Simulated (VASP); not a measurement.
# TePd (P6_3/mmc) in VASP: notebook

TePd is run at these levels: PBEsol; tasks: single point.

All numbers are computed with VASP 6.6.1; they aren't measurements. Logs are shortened: lines on timing, memory, paths and dates and some standing lists are left out, and cuts for length are marked.

## Step 1: The cell of the first run

The structure is hexagonal, space group P6_3/mmc (No. 194). The conventional cell has a = 4.209 Å, b = 4.209 Å, c = 5.520 Å, α = 90.00°, β = 90.00°, γ = 120.00°. Within 3.7 Å of Te (site symmetry -6m2) lie 6 Pd at 2.79 Å and 6 Te at 3.68 Å. Pd (site symmetry -3m) has 2 Pd at 2.76 Å and 6 Te at 2.79 Å within 3.6 Å.

## Step 2: Single point, PBEsol

INCAR

```
SYSTEM = TePd
  ALGO = Normal
  EDIFF = 1E-7
  ENCUT = 520
  GGA = PS
  ISIF = 2
  ISMEAR = 0
  LASPH = .True.
  LCHARG = .False.
  LREAL = .False.
  LWAVE = .False.
  NBANDS = 24
  NELM = 60
  PREC = Accurate
  SIGMA = 0.15
```

KPOINTS

```
k-points
0
Gamma
  12 12 10
  0 0 0
```

POSCAR

```
TePd
1.0
    4.2089833605      0.0000000000      0.0000000000
   -2.1044916803      3.6450865143      0.0000000000
    0.0000000000      0.0000000000      5.5196226398
Te Pd
2 2
Direct
    0.3333333333      0.6666666667      0.2500000000
    0.6666666667      0.3333333333      0.7500000000
    0.0000000000      0.0000000000      0.0000000000
    0.0000000000      0.0000000000      0.5000000000
```

Potentials or basis: VASP PAW PBE potentials, release 64 (Te, Pd).

Run with:

```sh
$ cat potpaw_PBE.64/Te/POTCAR potpaw_PBE.64/Pd/POTCAR > POTCAR
$ mpirun -np 1 vasp_std > vasp.out
```

OUTCAR:

```text
SYSTEM = TePd
   EDIFF = 1E-7
   ENCUT = 520
   GGA = PS
   ISIF = 2
   ISMEAR = 0
   LASPH = .True.
   LREAL = .False.
   NELM = 60
   PREC = Accurate

 ion  position               nearest neighbor table
   1  0.333  0.667  0.250-   3 2.79   4 2.79   3 2.79   4 2.79   3 2.79   4 2.79   2 3.68   2 3.68
                             2 3.68   2 3.68   2 3.68   2 3.68
   2  0.667  0.333  0.750-   3 2.79   4 2.79   3 2.79   4 2.79   3 2.79   4 2.79   1 3.68   1 3.68
                             1 3.68   1 3.68   1 3.68   1 3.68
   3  0.000  0.000  0.000-   4 2.76   4 2.76   1 2.79   2 2.79   2 2.79   1 2.79   2 2.79   1 2.79

   4  0.000  0.000  0.500-   3 2.76   3 2.76   1 2.79   2 2.79   2 2.79   1 2.79   2 2.79   1 2.79

  LATTYP: Found a hexagonal cell.
 ALAT       =     4.2089833605
 C/A-ratio  =     1.3113909386

  Lattice vectors:

 A1 = (   4.2089833605,   0.0000000000,   0.0000000000)
 A2 = (  -2.1044916803,   3.6450865143,   0.0000000000)
 A3 = (   0.0000000000,   0.0000000000,   5.5196226398)

Analysis of symmetry for initial positions (statically):
=====================================================================
 Subroutine PRICEL returns:
 Original cell was already a primitive cell.

 Routine SETGRP: Setting up the symmetry group for a
 hexagonal supercell.

 Subroutine GETGRP returns: Found 24 space group operations
 (whereof 12 operations were pure point group operations)
 out of a pool of 24 trial point group operations.

The static configuration has the point symmetry D_3d.
 The point group associated with its full space group is D_6h.

Analysis of symmetry for dynamics (positions and initial velocities):
=====================================================================
 Subroutine PRICEL returns:
 Original cell was already a primitive cell.

 Routine SETGRP: Setting up the symmetry group for a
 hexagonal supercell.

 Subroutine GETGRP returns: Found 24 space group operations
 (whereof 12 operations were pure point group operations)
 out of a pool of 24 trial point group operations.

The dynamic configuration has the point symmetry D_3d.
 The point group associated with its full space group is D_6h.

 Subroutine INISYM returns: Found 24 space group operations
 (whereof 12 operations are pure point group operations),
 and found     1 'primitive' translations

[... 90 lines left out ...]
   ISTART =      0    job   : 0-new  1-cont  2-samecut
   ICHARG =      2    charge: 1-file 2-atom 10-const
   ISPIN  =      1    spin polarized calculation?
   LNONCOLLINEAR =      F non collinear calculations
   LSORBIT =      F    spin-orbit coupling
   LASPH  =      T    aspherical Exc in radial PAW
   ENCUT  =  520.0 eV  38.22 Ry    6.18 a.u.   7.83  7.83 10.26*2*pi/ulx,y,z
   NELM   =     60;   NELMIN=  2; NELMDL= -5     # of ELM steps
   EDIFF  = 0.1E-06   stopping-criterion for ELM
   LREAL  =      F    real-space projection
   EDIFFG = 0.1E-05   stopping-criterion for IOM
   NSW    =      0    number of steps for IOM
   IBRION =     -1    ionic relax: 0-MD 1-quasi-New 2-CG
   NFREE  =      0    steps in history (QN), initial steepest desc. (CG)
   ISIF   =      2    stress and relaxation
   ISYM   =      2    0-nonsym 1-usesym 2-fastsym
   POTIM  = 0.5000    time-step for ionic-motion
   TEBEG  =    0.0;   TEEND  =   0.0 temperature during run
   PSTRESS=    0.0 pullay stress
   NELECT =      32.0000    total number of electrons
   NUPDOWN=      -1.0000    fix difference up-down
   EMIN   =  10.00;   EMAX   =-10.00  energy-range for DOS
   EFERMI =   0.00;   METHOD = LEGACY
   ISMEAR =     0;   SIGMA  =   0.15  broadening in eV -4-tet -1-fermi 0-gaus
   EFERMI_NEDOS =   21; number of points for ismear=-14 and -15
   IALGO  =     38    algorithm
   IMIX   =      4    mixing-type and parameters
     AMIX     =   0.40;   BMIX     =  1.00
     AMIX_MAG =   1.60;   BMIX_MAG =  1.00
  volume/ion in A,a.u.               =      21.17       142.87
  Fermi-wavevector in a.u.,A,eV,Ry     =   1.183568  2.236620 19.059504  1.400834
  Thomas-Fermi vector in A             =   2.319800
   LORBIT       =      0    0 simple, 1 ext, 2 COOP (PROOUT), +10 PAW based schemes
   GGA     = PS    functional components
   LHFCALC =     F    Hartree Fock is set to
   AEXX    =    0.0000 exact exchange contribution
   IVDW    =     0    specifies the selected vdW correction
   LEPSILON=     F    determine dielectric tensor
   LRPA    =     F    only Hartree local field effects (RPA)
 non-spin polarized calculation
 Gauss-broadening in eV      SIGMA  =   0.15
  energy-cutoff  :      520.00
  volume of cell :       84.68
 maximum number of plane-waves:      2312
 NGX is ok and might be reduce to    32
   NGX = 15   NGY = 15   NGZ = 21

 number of electron      31.9999995 magnetization

 Free energy of the ion-electron system (eV)
  ---------------------------------------------------
  ext. energy  EPLUGINS =         0.00000000
  ---------------------------------------------------
  free energy    TOTEN  =       -20.50692043 eV

  energy without entropy =      -20.48340943  energy(sigma->0) =      -20.49516493

 E-fermi :   9.0515     XC(G=0): -11.2803

 val. band max:        9.0506840641   @ k =   0.2500   0.1667   0.2000
 cond. band min:       9.0624441878   @ k =   0.0833   0.0833   0.5000
 fundamental gap:      0.0117601237
 Fermi energy:         9.0515348970

 k-point     1 :       0.0000    0.0000    0.0000
  band No.  band energies     occupation
      1      -4.4498      2.00000
      2      -1.9136      2.00000
      3       2.6208      2.00000
      4       3.5301      2.00000
      5       3.5301      2.00000
      6       4.4311      2.00000
[... 637 lines left out ...]
     23      15.9671      0.00000
     24      17.2751      0.00000

 [... further k-points ...]
[... 5 lines left out ...]
  --------------------------------------------------------------------------------------
  -------------------------------------------------------------------------------------
  Total       -0.9362348     -0.9362348      0.5384971      0.0000000      0.0000000      0.0000000
  in kB      -17.7133590    -17.7133590     10.1882484      0.0000000      0.0000000      0.0000000
  external PRESSURE =      -8.4128232 kB  Pullay stress =       0.0000000 kB

 VOLUME and BASIS-vectors are now :
 -----------------------------------------------------------------------------
  energy-cutoff  :      520.00
  volume of cell :       84.68
      direct lattice vectors                 reciprocal lattice vectors
     4.208983361  0.000000000  0.000000000     0.237587064  0.137170955  0.000000000
    -2.104491680  3.645086514  0.000000000     0.000000000  0.274341911  0.000000000
     0.000000000  0.000000000  5.519622640     0.000000000  0.000000000  0.181171806

 POSITION                                       TOTAL-FORCE (eV/Angst)
 -----------------------------------------------------------------------------------
     -0.00000      2.43006      1.37991         0.000000     -0.000000      0.000000
      2.10449      1.21503      4.13972        -0.000000      0.000000      0.000000
      0.00000      0.00000      0.00000        -0.000000      0.000000      0.000000
      0.00000      0.00000      2.75981         0.000000      0.000000      0.000000
 -----------------------------------------------------------------------------------
    total drift:                               -0.000000      0.000000      0.000000

  FREE ENERGIE OF THE ION-ELECTRON SYSTEM (eV)
  ---------------------------------------------------
  free  energy   TOTEN  =       -20.5069204275 eV

  energy  without entropy=      -20.4834094306  energy(sigma->0) =      -20.49516493
```

OSZICAR:

```text
N       E                     dE             d eps       ncg     rms          rms(c)
DAV:   1     0.168835038857E+03    0.16884E+03   -0.13914E+04  5472   0.118E+03
DAV:   2    -0.140276378901E+02   -0.18286E+03   -0.17086E+03  6408   0.244E+02
DAV:   3    -0.207350939681E+02   -0.67075E+01   -0.65918E+01  6800   0.466E+01
DAV:   4    -0.208258820423E+02   -0.90788E-01   -0.90763E-01  6344   0.569E+00
DAV:   5    -0.208280966868E+02   -0.22146E-02   -0.22146E-02  6904   0.867E-01    0.160E+01
DAV:   6    -0.205930152044E+02    0.23508E+00   -0.61859E-01  5904   0.702E+00    0.931E+00
DAV:   7    -0.205486528538E+02    0.44362E-01   -0.24549E-01  5800   0.478E+00    0.268E+00
DAV:   8    -0.205077371313E+02    0.40916E-01   -0.15148E-01  5832   0.376E+00    0.113E+00
DAV:   9    -0.205080728037E+02   -0.33567E-03   -0.53651E-03  6704   0.419E-01    0.899E-01
DAV:  10    -0.205073563145E+02    0.71649E-03   -0.65644E-03  5784   0.623E-01    0.286E-01
DAV:  11    -0.205069782500E+02    0.37806E-03   -0.48445E-04  6488   0.227E-01    0.253E-01
DAV:  12    -0.205069428772E+02    0.35373E-04   -0.90294E-05  6064   0.542E-02    0.100E-01
DAV:  13    -0.205069282218E+02    0.14655E-04   -0.11404E-05  6648   0.266E-02    0.494E-02
DAV:  14    -0.205069216753E+02    0.65465E-05   -0.81010E-06  5960   0.245E-02    0.187E-02
DAV:  15    -0.205069204267E+02    0.12486E-05   -0.32513E-06  6464   0.140E-02    0.243E-03
DAV:  16    -0.205069204275E+02   -0.76898E-09   -0.16848E-07  3648   0.258E-03
   1 F= -.20506920E+02 E0= -.20495165E+02  d E =-.235110E-01
```

stdout:

```text
POSCAR found type information on POSCAR TePd
 POSCAR found :  2 types and       4 ions
 scaLAPACK will be used
 -----------------------------------------------------------------------------
|                                                                             |
|                                                                             |
|     You enforced a specific xc type in the INCAR file but a different       |
|     I HOPE YOU KNOW WHAT YOU ARE DOING!                                     |
|                                                                             |
 -----------------------------------------------------------------------------

 LDA part: xc-table for (Slater+PW92), standard interpolation
 POSCAR, INCAR and KPOINTS ok, starting setup
 FFT: planning ... GRIDC
 FFT: planning ... GRID_SOFT
 FFT: planning ... GRID
 WAVECAR not read
 entering main loop
```

Wall time 4.5 min (1 thread of Intel Xeon 8259CL, shared host); peak memory 0.35 GiB.

What came out:

```yaml
Free_energy: -20.5069 eV
Pressure: -0.8 GPa
Band_gap_on_the_k_mesh: zero (bands 16 and 17 overlap by 1.34 eV)
```

Levels at points of the mesh, in eV from the Fermi level:
```tsv
k point	band 14	band 15	band 16	band 17	band 18	band 19
(0.00, 0.00, 0.00)	-1.18	0.00	0.61	1.68	1.68	2.12
(0.50, 0.00, 0.00)	-2.10	-1.99	-1.65	0.95	2.25	3.78
(0.00, 0.00, 0.50)	-1.85	0.83	0.83	0.83	0.83	4.44
(0.50, 0.00, 0.50)	-2.64	-0.47	-0.47	0.41	0.41	3.54
```

Caveat: the PAW data sets were made with another functional, which shifts forces and pressure a little; spin-orbit coupling is left out, which moves the levels of the heavy elements.

## Step 3: Single point, PBEsol

INCAR

```
SYSTEM = TePd
ALGO = Normal
EDIFF = 1E-7
ENCUT = 520
GGA = PS
ISIF = 2
ISMEAR = 0
LASPH = .True.
LCHARG = .False.
LREAL = .False.
LWAVE = .False.
NBANDS = 24
NELM = 60
PREC = Accurate
SIGMA = 0.15
```

KPOINTS is that of step 2.

POSCAR

```
TePd
1.0
    4.0851171946      0.0000000000      0.0000000000
   -2.0425585973      3.5378152679      0.0000000000
    0.0000000000      0.0000000000      5.8594218290
Te Pd
2 2
Direct
    0.3333333333      0.6666666667      0.2500000000
    0.6666666667      0.3333333333      0.7500000000
    0.0000000000      0.0000000000      0.0000000000
    0.0000000000      0.0000000000      0.5000000000
```

Potentials or basis: VASP PAW PBE potentials, release 64 (Te, Pd).

Run with:

```sh
$ cat potpaw_PBE.64/Te/POTCAR potpaw_PBE.64/Pd/POTCAR > POTCAR
$ mpirun -np 1 vasp_std > vasp.out
```

Run time: 5.8 min. Hardware: 1 thread of Intel Xeon 8259CL, shared host; peak memory 0.35 GiB.

Results (log left out):

| Property | Result |
| --- | --- |
| Free energy | -20.4727 eV |
| Pressure | -0.6 GPa |
| Band gap on the k mesh | zero (bands 16 and 17 overlap by 1.34 eV) |

Stress tensor (GPa, compression positive):
```
 0.88  0.00  0.00
 0.00  0.88  0.00
 0.00  0.00 -3.48
```

Levels at points of the mesh, in eV from the Fermi level:
```
           k point  band 12  band 13  band 14  band 15  band 16  band 17  band 18  band 19  band 20  band 21
(0.00, 0.00, 0.00)    -2.36    -0.99    -0.99    -0.59     0.28     1.90     1.90     2.50     3.40     5.28
(0.50, 0.00, 0.00)    -2.88    -2.57    -2.33    -2.22    -1.48     0.69     2.23     3.82     3.99     4.71
(0.00, 0.00, 0.50)    -3.14    -1.91    -1.91     0.88     0.88     0.88     0.88     4.44     4.44     6.01
(0.50, 0.00, 0.50)    -2.81    -2.61    -2.61    -0.41    -0.41     0.47     0.47     3.10     3.10     6.15
```

Caveat: the PAW data sets were made with another functional, which shifts forces and pressure a little; spin-orbit coupling is left out, which moves the levels of the heavy elements.

## Step 4: Single point, PBEsol

INCAR

```
PREC = Accurate ; ENCUT = 520
EDIFF = 1E-7 ; ISMEAR = 0
SIGMA = 0.15 ; LREAL = F
LASPH = T ; NELM = 80
ALGO = Normal ; ISIF = 2
LWAVE = F ; LCHARG = F
GGA = PS ; NBANDS = 24
```

KPOINTS

```
Automatic mesh
0
Gamma
  12 12 10
```

POSCAR

```
TePd
1.0
    4.4727122356      0.0000000000      0.0000000000
   -2.2363561178      3.8734824198      0.0000000000
    0.0000000000      0.0000000000      4.8878952474
Te Pd
2 2
Direct
    0.3333333333      0.6666666667      0.2500000000
    0.6666666667      0.3333333333      0.7500000000
    0.0000000000      0.0000000000      0.0000000000
    0.0000000000      0.0000000000      0.5000000000
```

Run with:

```sh
$ cat potpaw_PBE.64/Te/POTCAR potpaw_PBE.64/Pd/POTCAR > POTCAR
$ mpirun -np 1 vasp_std > vasp.out
```

It took 4.9 min on 1 thread of Intel Xeon 8259CL, shared host; peak memory 0.36 GiB.

Results (log left out):

* Free energy: -19.5846 eV
* Pressure: 2.6 GPa
* Band gap on the k mesh: zero (bands 16 and 17 overlap by 1.80 eV)

Stress tensor (GPa, compression positive):
```
-7.22  0.00  0.00
 0.00 -7.22  0.00
 0.00  0.00 22.16
```

Levels at points of the mesh, in eV from the Fermi level:
| k point | band 12 | band 13 | band 14 | band 15 | band 16 | band 17 | band 18 | band 19 | band 20 | band 21 |
| --- | --- | --- | --- | --- | --- | --- | --- | --- | --- | --- |
| (0.00, 0.00, 0.00) | -1.48 | -1.03 | -1.03 | 0.89 | 1.01 | 1.01 | 1.01 | 1.70 | 2.35 | 4.91 |
| (0.50, 0.00, 0.00) | -2.48 | -2.13 | -1.80 | -1.07 | -1.03 | 1.16 | 2.21 | 3.30 | 4.64 | 5.14 |
| (0.00, 0.00, 0.50) | -3.06 | -2.04 | -2.04 | 0.67 | 0.67 | 0.67 | 0.67 | 4.20 | 4.20 | 5.12 |
| (0.50, 0.00, 0.50) | -2.79 | -2.59 | -2.59 | -0.61 | -0.61 | 0.10 | 0.10 | 4.28 | 4.28 | 8.33 |

Caveat: the stress differs along the axes, from -7 to 22 GPa; the PAW data sets were made with another functional, which shifts forces and pressure a little; spin-orbit coupling is left out, which moves the levels of the heavy elements.

## Step 5: Overview

```csv
cell,gap on the mesh (eV),pressure (GPa)
"a = 4.209, b = 4.209, c = 5.520 Å, angles 90.0, 90.0, 120.0°, 4 atoms",none,-0.8
"a = 4.085, b = 4.085, c = 5.859 Å, angles 90.0, 90.0, 120.0°, 4 atoms",none,-0.6
"a = 4.473, b = 4.473, c = 4.888 Å, angles 90.0, 90.0, 120.0°, 4 atoms",none,2.6
```

Alike in all rows: task single point; level PBEsol; potentials or basis VASP PAW PBE potentials, release 64 (Te, Pd); no spin polarisation; k mesh 12 × 12 × 10; cutoff (eV) 520; smearing gaussian 0.15 eV.

Caveats: the PAW data sets were made with another functional, which shifts forces and pressure a little; spin-orbit coupling is left out, which moves the levels of the heavy elements; the stress differs along the axes, from -7 to 22 GPa (at least some runs).

Total energies depend on the potentials used, so only differences within one code and one set of settings carry meaning.
